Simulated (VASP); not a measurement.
# SnF4 (I4/mmm) in VASP: notebook

The runs below take SnF4 through single point, with r2SCAN.

Program: VASP 6.6.1. These are calculated values, not measurements. Logs are shortened: lines on timing, memory, paths and dates and some standing lists are left out, and cuts for length are marked.

## (1) The cell of the first run

The structure is tetragonal, space group I4/mmm (No. 139). Conventional cell: a = 4.044 Å, b = 4.044 Å, c = 7.514 Å, α = 90.00°, β = 90.00°, γ = 90.00°. Sn (site symmetry 4/mmm) has 6 F at 1.89 to 2.02 Å within 2.5 Å. F (site symmetry 4mm) has 1 Sn at 1.89 Å within 2.5 Å. Within 2.9 Å of F (site symmetry mmm) lie 2 Sn at 2.02 Å and 12 F at 2.75 to 2.86 Å.

## (2) Single point, r2SCAN (12.29 Å³/atom)

POSCAR

```
SnF4
1.0
   -2.0221857813      2.0221857813      3.7568986841
    2.0221857813     -2.0221857813      3.7568986841
    2.0221857813      2.0221857813     -3.7568986841
Sn F
1 4
Direct
    0.0000000000      0.0000000000      0.0000000000
    0.2511941785      0.2511941785      0.0000000000
    0.7488058215      0.7488058215      0.0000000000
    0.5000000000      0.0000000000      0.5000000000
    0.0000000000      0.5000000000      0.5000000000
```

INCAR.step1

```
PREC = Accurate ; ENCUT = 520
ISMEAR = 0 ; SIGMA = 0.02
LREAL = False ; LASPH = True
NELM = 100 ; NBANDS = 29
GGA = PE ; ALGO = Normal
EDIFF = 1E-4 ; LWAVE = True
LCHARG = False
```

INCAR.step2

```
PREC = Accurate ; ENCUT = 520
EDIFF = 1E-6 ; ISMEAR = 0
SIGMA = 0.02 ; LREAL = False
LASPH = True ; NELM = 100
ALGO = Normal ; ISIF = 2
LWAVE = False ; LCHARG = False
METAGGA = R2SCAN ; LMIXTAU = True
NBANDS = 29 ; ISTART = 1
```

KPOINTS

```
regular mesh
0
Gamma
  8 8 8
```

Potentials or basis: VASP PAW PBE potentials, release 64 (Sn_d, F).

Started as:

```sh
> cat potpaw_PBE.64/Sn_d/POTCAR potpaw_PBE.64/F/POTCAR > POTCAR
> cp INCAR.step1 INCAR
> mpirun -np 1 vasp_std > vasp.out
> cp INCAR.step2 INCAR
> mpirun -np 1 vasp_std > vasp.out
```

OUTCAR:

```text
PREC = Accurate
   ENCUT = 520
   EDIFF = 1E-6
   ISMEAR = 0
   LREAL = False
   LASPH = True
   NELM = 100
   ISIF = 2
   METAGGA = R2SCAN
   ISTART = 1

 ion  position               nearest neighbor table
   1  0.000  0.000  0.000-   2 1.89   3 1.89   4 2.02   5 2.02   5 2.02   4 2.02
   2  0.251  0.251  0.000-   1 1.89
   3  0.749  0.749  0.000-   1 1.89
   4  0.500  0.000  0.500-   1 2.02   1 2.02
   5  0.000  0.500  0.500-   1 2.02   1 2.02

  LATTYP: Found a body centered tetragonal cell.
 ALAT       =     4.0443715626
 C/A-ratio  =     1.8578405203

  Lattice vectors:

 A1 = (  -2.0221857813,   2.0221857813,   3.7568986841)
 A2 = (   2.0221857813,  -2.0221857813,   3.7568986841)
 A3 = (   2.0221857813,   2.0221857813,  -3.7568986841)

Analysis of symmetry for initial positions (statically):
=====================================================================
 Subroutine PRICEL returns:
 Original cell was already a primitive cell.

 Routine SETGRP: Setting up the symmetry group for a
 body centered tetragonal supercell.

 Subroutine GETGRP returns: Found 16 space group operations
 (whereof 16 operations were pure point group operations)
 out of a pool of 16 trial point group operations.

The static configuration has the point symmetry D_4h.

Analysis of symmetry for dynamics (positions and initial velocities):
=====================================================================
 Subroutine PRICEL returns:
 Original cell was already a primitive cell.

 Routine SETGRP: Setting up the symmetry group for a
 body centered tetragonal supercell.

 Subroutine GETGRP returns: Found 16 space group operations
 (whereof 16 operations were pure point group operations)
 out of a pool of 16 trial point group operations.

The dynamic configuration has the point symmetry D_4h.

 Subroutine INISYM returns: Found 16 space group operations
 (whereof 16 operations are pure point group operations),
 and found     1 'primitive' translations

----------------------------------------------------------------------------------------

                                     Primitive cell

  volume of cell :      61.4514

  direct lattice vectors                    reciprocal lattice vectors
    -2.022185781  2.022185781  3.756898684     0.000000000  0.247257203  0.133088497
     2.022185781 -2.022185781  3.756898684     0.247257203  0.000000000  0.133088497
     2.022185781  2.022185781 -3.756898684     0.247257203  0.247257203  0.000000000

  length of vectors
     4.721520771  4.721520771  4.721520771     0.280800058  0.280800058  0.349674490

  position of ions in fractional coordinates (direct lattice)
     0.000000000  0.000000000  0.000000000
     0.251194179  0.251194179  0.000000000
     0.748805821  0.748805821  0.000000000
     0.500000000  0.000000000  0.500000000
     0.000000000  0.500000000  0.500000000

  ion indices of the primitive-cell ions
   primitive index   ion index
                 1           1
                 2           2
                 3           3
                 4           4
                 5           5

----------------------------------------------------------------------------------------

 KPOINTS: regular mesh

Automatic generation of k-mesh.
 Grid dimensions read from file:
 generate k-points for:    8    8    8

 Generating k-lattice:

  Cartesian coordinates                     Fractional coordinates (reciprocal lattice)
     0.000000000  0.030907150  0.016636062     0.125000000  0.000000000  0.000000000
     0.030907150  0.000000000  0.016636062     0.000000000  0.125000000  0.000000000
     0.030907150  0.030907150  0.000000000     0.000000000  0.000000000  0.125000000

  Length of vectors
     0.035100007  0.035100007  0.043709311

  Shift w.r.t. Gamma in fractional coordinates (k-lattice)
     0.000000000  0.000000000  0.000000000

 Subroutine IBZKPT returns following result:
 ===========================================

 Found     59 irreducible k-points:

 Following reciprocal coordinates:
            Coordinates               Weight
  0.000000  0.000000  0.000000      1.000000
  0.125000  0.000000  0.000000      8.000000
  0.250000  0.000000  0.000000      8.000000
  0.375000 -0.000000  0.000000      8.000000
  0.500000  0.000000  0.000000      4.000000
  0.125000  0.125000  0.000000      8.000000
[... 16 lines left out ...]
  0.250000  0.125000  0.125000     16.000000
  0.375000  0.125000  0.125000      8.000000
 [... further k-points ...]
   k-points           NKPTS =     59   k-points in BZ     NKDIM =     59   number of bands    NBANDS=     29
   number of dos      NEDOS =    301   number of ions     NIONS =      5
   total plane-waves  NPLWV =  46656
   dimension x,y,z NGX =    36 NGY =   36 NGZ =   36
   dimension x,y,z NGXF=    72 NGYF=   72 NGZF=   72
   ions per type =               1   4
   NGX,Y,Z   is equivalent  to a cutoff of  12.68, 12.68, 12.68 a.u.
   NGXF,Y,Z  is equivalent  to a cutoff of  25.35, 25.35, 25.35 a.u.
 SYSTEM =  unknown system
   PREC   = accura    normal or accurate (medium, high low for compatibility)
   ISTART =      1    job   : 0-new  1-cont  2-samecut
   ICHARG =      0    charge: 1-file 2-atom 10-const
   ISPIN  =      1    spin polarized calculation?
   LNONCOLLINEAR =      F non collinear calculations
   LSORBIT =      F    spin-orbit coupling
   LASPH  =      T    aspherical Exc in radial PAW
   ENCUT  =  520.0 eV  38.22 Ry    6.18 a.u.   8.78  8.78  8.78*2*pi/ulx,y,z
   NELM   =    100;   NELMIN=  2; NELMDL=  0     # of ELM steps
   EDIFF  = 0.1E-05   stopping-criterion for ELM
   LREAL  =      F    real-space projection
   EDIFFG = 0.1E-04   stopping-criterion for IOM
   NSW    =      0    number of steps for IOM
   IBRION =     -1    ionic relax: 0-MD 1-quasi-New 2-CG
   NFREE  =      0    steps in history (QN), initial steepest desc. (CG)
   ISIF   =      2    stress and relaxation
   ISYM   =      2    0-nonsym 1-usesym 2-fastsym
   POTIM  = 0.5000    time-step for ionic-motion
   TEBEG  =    0.0;   TEEND  =   0.0 temperature during run
   PSTRESS=    0.0 pullay stress
   NELECT =      42.0000    total number of electrons
   NUPDOWN=      -1.0000    fix difference up-down
   EMIN   =  10.00;   EMAX   =-10.00  energy-range for DOS
   EFERMI =   0.00;   METHOD = LEGACY
   ISMEAR =     0;   SIGMA  =   0.02  broadening in eV -4-tet -1-fermi 0-gaus
   EFERMI_NEDOS =   21; number of points for ismear=-14 and -15
   IALGO  =     38    algorithm
   IMIX   =      4    mixing-type and parameters
     AMIX     =   0.40;   BMIX     =  1.00
     AMIX_MAG =   1.60;   BMIX_MAG =  1.00
  volume/ion in A,a.u.               =      12.29        82.94
  Fermi-wavevector in a.u.,A,eV,Ry     =   1.442051  2.725082 28.293481  2.079512
  Thomas-Fermi vector in A             =   2.560615
   LORBIT       =      0    0 simple, 1 ext, 2 COOP (PROOUT), +10 PAW based schemes
   METAGGA = R2SCAN    functional components
   LHFCALC =     F    Hartree Fock is set to
   AEXX    =    0.0000 exact exchange contribution
   IVDW    =     0    specifies the selected vdW correction
   LEPSILON=     F    determine dielectric tensor
   LRPA    =     F    only Hartree local field effects (RPA)
 non-spin polarized calculation
 Gauss-broadening in eV      SIGMA  =   0.02
  energy-cutoff  :      520.00
  volume of cell :       61.45
 maximum number of plane-waves:      1674
   NGX = 17   NGY = 17   NGZ = 17

 number of electron      41.9999997 magnetization

 Free energy of the ion-electron system (eV)
  ---------------------------------------------------
  ext. energy  EPLUGINS =         0.00000000
  ---------------------------------------------------
  free energy    TOTEN  =       -50.03989566 eV

  energy without entropy =      -50.03989566  energy(sigma->0) =      -50.03989566

 E-fermi :   0.0659     XC(G=0): -10.7211

 val. band max:       -0.0732188263   @ k =   0.5000   0.5000   0.0000
 cond. band min:       4.1969032801   @ k =   0.0000   0.0000   0.0000
 fundamental gap:      4.2701221064
 Fermi energy:         0.0659261076

 k-point     1 :       0.0000    0.0000    0.0000
  band No.  band energies     occupation
      1     -23.4247      2.00000
      2     -23.3879      2.00000
      3     -22.5399      2.00000
      4     -21.0816      2.00000
      5     -19.4950      2.00000
      6     -19.3384      2.00000
[... 21 lines left out ...]
     28      17.1005      0.00000
     29      17.2678      0.00000

 k-point     2 :       0.1250    0.0000    0.0000
  band No.  band energies     occupation
      1     -23.4094      2.00000
      2     -23.3222      2.00000
      3     -22.5238      2.00000
      4     -21.1024      2.00000
      5     -19.4978      2.00000
      6     -19.3407      2.00000
[... 21 lines left out ...]
     28      17.1307      0.00000
     29      17.2294      0.00000

 k-point     3 :       0.2500    0.0000    0.0000
  band No.  band energies     occupation
      1     -23.4034      2.00000
      2     -23.1155      2.00000
      3     -22.4805      2.00000
      4     -21.1570      2.00000
      5     -19.5045      2.00000
      6     -19.3465      2.00000
[... 21 lines left out ...]
     28      17.1920      0.00000
     29      17.5242      0.00000

 k-point     4 :       0.3750   -0.0000    0.0000
  band No.  band energies     occupation
      1     -23.4007      2.00000
      2     -22.8703      2.00000
      3     -22.4304      2.00000
      4     -21.2175      2.00000
      5     -19.5112      2.00000
      6     -19.3533      2.00000
[... 597 lines left out ...]
     28      16.9026      0.00000
     29      18.4004      0.00000

 k-point    23 :       0.2500    0.1250    0.1250
  band No.  band energies     occupation
      1     -23.1114      2.00000
      2     -22.8626      2.00000
      3     -22.4249      2.00000
      4     -21.2295      2.00000
      5     -19.5207      2.00000
      6     -19.3927      2.00000
[... 21 lines left out ...]
     28      17.0479      0.00000
     29      18.7719      0.00000

 k-point    24 :       0.3750    0.1250    0.1250
  band No.  band energies     occupation
      1     -23.1107      2.00000
      2     -22.7439      2.00000
      3     -22.4089      2.00000
      4     -21.2497      2.00000
      5     -19.5452      2.00000
      6     -19.5233      2.00000
[... 21 lines left out ...]
     28      17.2940      0.00000
     29      18.6339      0.00000

 [... further k-points ...]

------------------------ aborting loop because EDIFF is reached ----------------------------------------

  FORCE on cell =-STRESS in cart. coord.  units (eV):
  Direction    XX          YY          ZZ          XY          YZ          ZX
  --------------------------------------------------------------------------------------
  -------------------------------------------------------------------------------------
  Total        1.3135035      1.3135035      2.1073236      0.0000000      0.0000000      0.0000000
  in kB       34.2460296     34.2460296     54.9427309      0.0000000      0.0000000      0.0000000
  external PRESSURE =      41.1449300 kB  Pullay stress =       0.0000000 kB

 VOLUME and BASIS-vectors are now :
 -----------------------------------------------------------------------------
  energy-cutoff  :      520.00
  volume of cell :       61.45
      direct lattice vectors                 reciprocal lattice vectors
    -2.022185781  2.022185781  3.756898684     0.000000000  0.247257203  0.133088497
     2.022185781 -2.022185781  3.756898684     0.247257203  0.000000000  0.133088497
     2.022185781  2.022185781 -3.756898684     0.247257203  0.247257203  0.000000000

 POSITION                                       TOTAL-FORCE (eV/Angst)
 -----------------------------------------------------------------------------------
      0.00000      0.00000      0.00000         0.000000      0.000000      0.000000
      0.00000      0.00000      1.88742        -0.000000     -0.000000      0.314026
      0.00000      0.00000      5.62638        -0.000000     -0.000000     -0.314026
      0.00000      2.02219      0.00000         0.000000      0.000000     -0.000000
      2.02219      0.00000      0.00000         0.000000      0.000000      0.000000
 -----------------------------------------------------------------------------------
    total drift:                                0.000000      0.000000     -0.000000

  FREE ENERGIE OF THE ION-ELECTRON SYSTEM (eV)
  ---------------------------------------------------
  free  energy   TOTEN  =       -50.0398956649 eV

  energy  without entropy=      -50.0398956649  energy(sigma->0) =      -50.03989566
```

Wall time 16 min (1 thread of AMD EPYC 9755, shared host); peak memory 0.23 GiB.

Results:

```
Free energy            : -50.0399 eV
Pressure               : 4.1 GPa
Largest force          : 0.314 eV/Å
Band gap on the k mesh : 4.27 eV (least direct gap 4.46 eV)
```

Forces in eV/Å, atoms in the order of the input:
```
Sn   0.000  0.000  0.000
F    0.000  0.000  0.314
F    0.000  0.000 -0.314
F    0.000  0.000  0.000
F    0.000  0.000  0.000
```

Stress tensor (GPa, compression positive):
```
3.42 0.00 0.00
0.00 3.42 0.00
0.00 0.00 5.49
```

Levels at points of the mesh, in eV from the valence-band top:
```tsv
k point	band 18	band 19	band 20	band 21	band 22	band 23	band 24	band 25
(0.00, 0.00, 0.00)	-1.27	-1.08	-0.19	-0.19	4.27	13.13	14.08	14.08
(0.50, 0.00, 0.00)	-0.77	-0.72	-0.56	-0.50	7.12	10.68	13.25	13.58
(0.50, 0.50, 0.00)	-0.76	-0.50	-0.22	0.00	8.97	9.97	10.67	12.35
(0.50, 0.50, 0.50)	-0.96	-0.96	-0.14	-0.14	5.60	11.71	14.35	14.64
```

Caveat: the cell stands under pressure; the PAW data sets were made with another functional, which shifts forces and pressure a little; spin-orbit coupling is left out, which moves the levels of the heavy elements. A k mesh can miss the band edges.

## (3) Single point, r2SCAN (12.68 Å³/atom)

This run uses another cell than the first one, of 12.68 Å³/atom.

POSCAR

```
SnF4
1.0
   -2.0310578955      2.0310578955      3.8430042276
    2.0310578955     -2.0310578955      3.8430042276
    2.0310578955      2.0310578955     -3.8430042276
Sn F
1 4
Direct
    0.0000000000      0.0000000000      0.0000000000
    0.2455749646      0.2455749646      0.0000000000
    0.7544250354      0.7544250354      0.0000000000
    0.5000000000      0.0000000000      0.5000000000
    0.0000000000      0.5000000000      0.5000000000
```

INCAR.step1

```
PREC     = Accurate       # precision mode
ENCUT    = 520            # plane-wave cutoff, eV
ISMEAR   = 0              # smearing method
SIGMA    = 0.02           # smearing width, eV
LREAL    = F              # projectors in reciprocal space
LASPH    = T              # aspherical terms in the spheres
NELM     = 80             # most SCF steps
NBANDS   = 29             # bands
GGA      = PE             # functional
ALGO     = Normal         # electronic algorithm
EDIFF    = 1E-4           # SCF threshold, eV
LWAVE    = T              # write WAVECAR
LCHARG   = F              # write CHGCAR
```

INCAR.step2

```
PREC     = Accurate       # precision mode
ENCUT    = 520            # plane-wave cutoff, eV
EDIFF    = 1E-7           # SCF threshold, eV
ISMEAR   = 0              # smearing method
SIGMA    = 0.02           # smearing width, eV
LREAL    = F              # projectors in reciprocal space
LASPH    = T              # aspherical terms in the spheres
NELM     = 80             # most SCF steps
ALGO     = Normal         # electronic algorithm
ISIF     = 2              # what is computed and relaxed
LWAVE    = F              # write WAVECAR
LCHARG   = F              # write CHGCAR
METAGGA  = R2SCAN         # meta-GGA
LMIXTAU  = T            
NBANDS   = 29             # bands
ISTART   = 1
```

KPOINTS is that of step 2.

Potentials or basis: VASP PAW PBE potentials, release 64 (Sn_d, F).

Started as:

```sh
> cat potpaw_PBE.64/Sn_d/POTCAR potpaw_PBE.64/F/POTCAR > POTCAR
> cp INCAR.step1 INCAR
> mpirun -np 1 vasp_std > vasp.out
> cp INCAR.step2 INCAR
> mpirun -np 1 vasp_std > vasp.out
```

Run time: 20 min. Hardware: 1 thread of AMD EPYC 9755, shared host; peak memory 0.22 GiB.

The run converged. Its results:

```
Free energy            : -50.0681 eV
Pressure               : 2.4 GPa
Largest force          : 0.314 eV/Å
Band gap on the k mesh : 4.21 eV (least direct gap 4.42 eV)
```

Forces on the atoms (eV/Å):
```
Sn   0.000  0.000  0.000
F    0.000  0.000  0.314
F    0.000  0.000 -0.314
F    0.000  0.000  0.000
F    0.000  0.000  0.000
```

Stress tensor (GPa, compression positive):
```
1.69 0.00 0.00
0.00 1.69 0.00
0.00 0.00 3.73
```

Levels at points of the mesh, in eV from the valence-band top:
```csv
k point,band 19,band 20,band 21,band 22,band 23,band 24
"(0.00, 0.00, 0.00)",-1.13,-0.21,-0.21,4.21,12.89,13.93
"(0.50, 0.00, 0.00)",-0.75,-0.59,-0.49,6.99,10.52,13.11
"(0.50, 0.50, 0.00)",-0.55,-0.24,0.00,8.83,9.87,10.52
"(0.50, 0.50, 0.50)",-0.99,-0.14,-0.14,5.49,11.56,13.96
```

Caveat: the PAW data sets were made with another functional, which shifts forces and pressure a little; spin-orbit coupling is left out, which moves the levels of the heavy elements. A k mesh can miss the band edges.

(Continued in part 2 of 2.)
